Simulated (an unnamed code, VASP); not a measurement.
This is a calculation of MgC2 for VASP 6.6.1.

INCAR

```
SYSTEM = MgC2
PREC = Accurate
ENCUT = 520
EDIFF = 1E-6
ISMEAR = 0
SIGMA = 0.1
LREAL = .FALSE.
LASPH = .TRUE.
NELM = 100
ALGO = Normal
ISIF = 2
LWAVE = .FALSE.
LCHARG = .FALSE.
GGA = PS
```

The input KPOINTS:

```
regular mesh
0
G
  7 7 6
  0 0 0
```

The input POSCAR:

```
MgC2
3.9508
    0.999994178394      0.000000000000      0.000000000000
    0.000000000000      0.999994178394      0.000000000000
    0.000000000000      0.000000000000      1.262298521818
Mg C
2 4
Direct
    0.0000000000      0.0000000000      0.5000000000
    0.5000000000      0.5000000000      0.0000000000
    0.3876550000      0.6123450000      0.5000000000
    0.1123450000      0.1123450000      0.0000000000
    0.6123450000      0.3876550000      0.5000000000
    0.8876550000      0.8876550000      0.0000000000
```

Potentials or basis: VASP PAW PBE potentials, release 64 (Mg_pv, C).

Launch:

```bash
$ cat potpaw_PBE.64/Mg_pv/POTCAR potpaw_PBE.64/C/POTCAR > POTCAR
$ mpirun -np 1 vasp_std > vasp.out
```

Task: Translate it to the unnamed code. Potentials there: unnamed-code PAW.

Result: As run (the cutoff follows the program's own potentials):

The input input.yaml:

```yaml
crystal:
  lattice:
    - [3.950777, 0.0, 0.0]
    - [0.0, 3.950777, 0.0]
    - [0.0, 0.0, 4.987089]
  atoms:
    - { symbol: Mg, position: [0.0, 0.0, 0.5] }
    - { symbol: Mg, position: [0.5, 0.5, 0.0] }
    - { symbol: C, position: [0.387655, 0.612345, 0.5] }
    - { symbol: C, position: [0.112345, 0.112345, 0.0] }
    - { symbol: C, position: [0.612345, 0.387655, 0.5] }
    - { symbol: C, position: [0.887655, 0.887655, 0.0] }
hamiltonian:
  xc: pbesol
  pseudopotentials: { kind: paw }
kpoints:
  mp_grid: { grid: [7, 7, 6] }
scf:
  occupations: { method: gaussian, width: 0.1 }
output:
  forces: true
  stress: true
  eigenvalues: true
```

Potentials or basis: unnamed-code PAW.

Run with:

```console
$ dft run input.yaml --threads 2 --pin off --max-ram 5632MiB --backend cpu --events-out ev --progress --plain --runs-dir out
```

Both were run:

|  | VASP | unnamed code | unnamed code less VASP |
| --- | --- | --- | --- |
| gap on the k mesh at the Fermi level (eV) | 2.46 | 2.47 | +0.004 |
| least direct gap on the mesh (eV) | 2.86 | 2.86 | -0.001 |
| pressure (GPa) | -2.1 | -2.3 | -0.21 |
| largest component of the traceless stress (GPa) | 0.10 | 0.13 | +0.032 |
| rms of the force components (eV/Å) | 0.041 | 0.023 | -0.0182 |

Atom by atom the forces differ by 0.064 eV/Å (rms over components). The two sets of potentials don't hold the same shells in valence.

Caveats: the standard files for N, O and F lose accuracy on very short bonds (VASP); the PAW data sets were made with another functional, which shifts forces and pressure a little (VASP); an odd mesh through Γ misses points on the zone boundary, where band edges often lie (VASP); odd divisions of the mesh miss points on the zone boundary, where band edges often lie, so the gap on the mesh can be too wide (unnamed code); the PAW data sets come from PBE, with cores solved anew for the run's functional, which leaves a small shift of forces and pressure (unnamed code). As with any semilocal functional, this PBEsol gap is likely too small.

Time and hardware:

- unnamed code: 1.5 s of wall time on 2 threads of an Arm Neoverse V2, started by `dft run input.yaml --threads 2 --pin off --max-ram 5632MiB --backend cpu --events-out ev --progress --plain --runs-dir out`.

Each time is that of a single run on a shared host, so it is rough. A run may also have computed things that aren't shown. The unnamed code was a development build. These times show the scale of the cost.
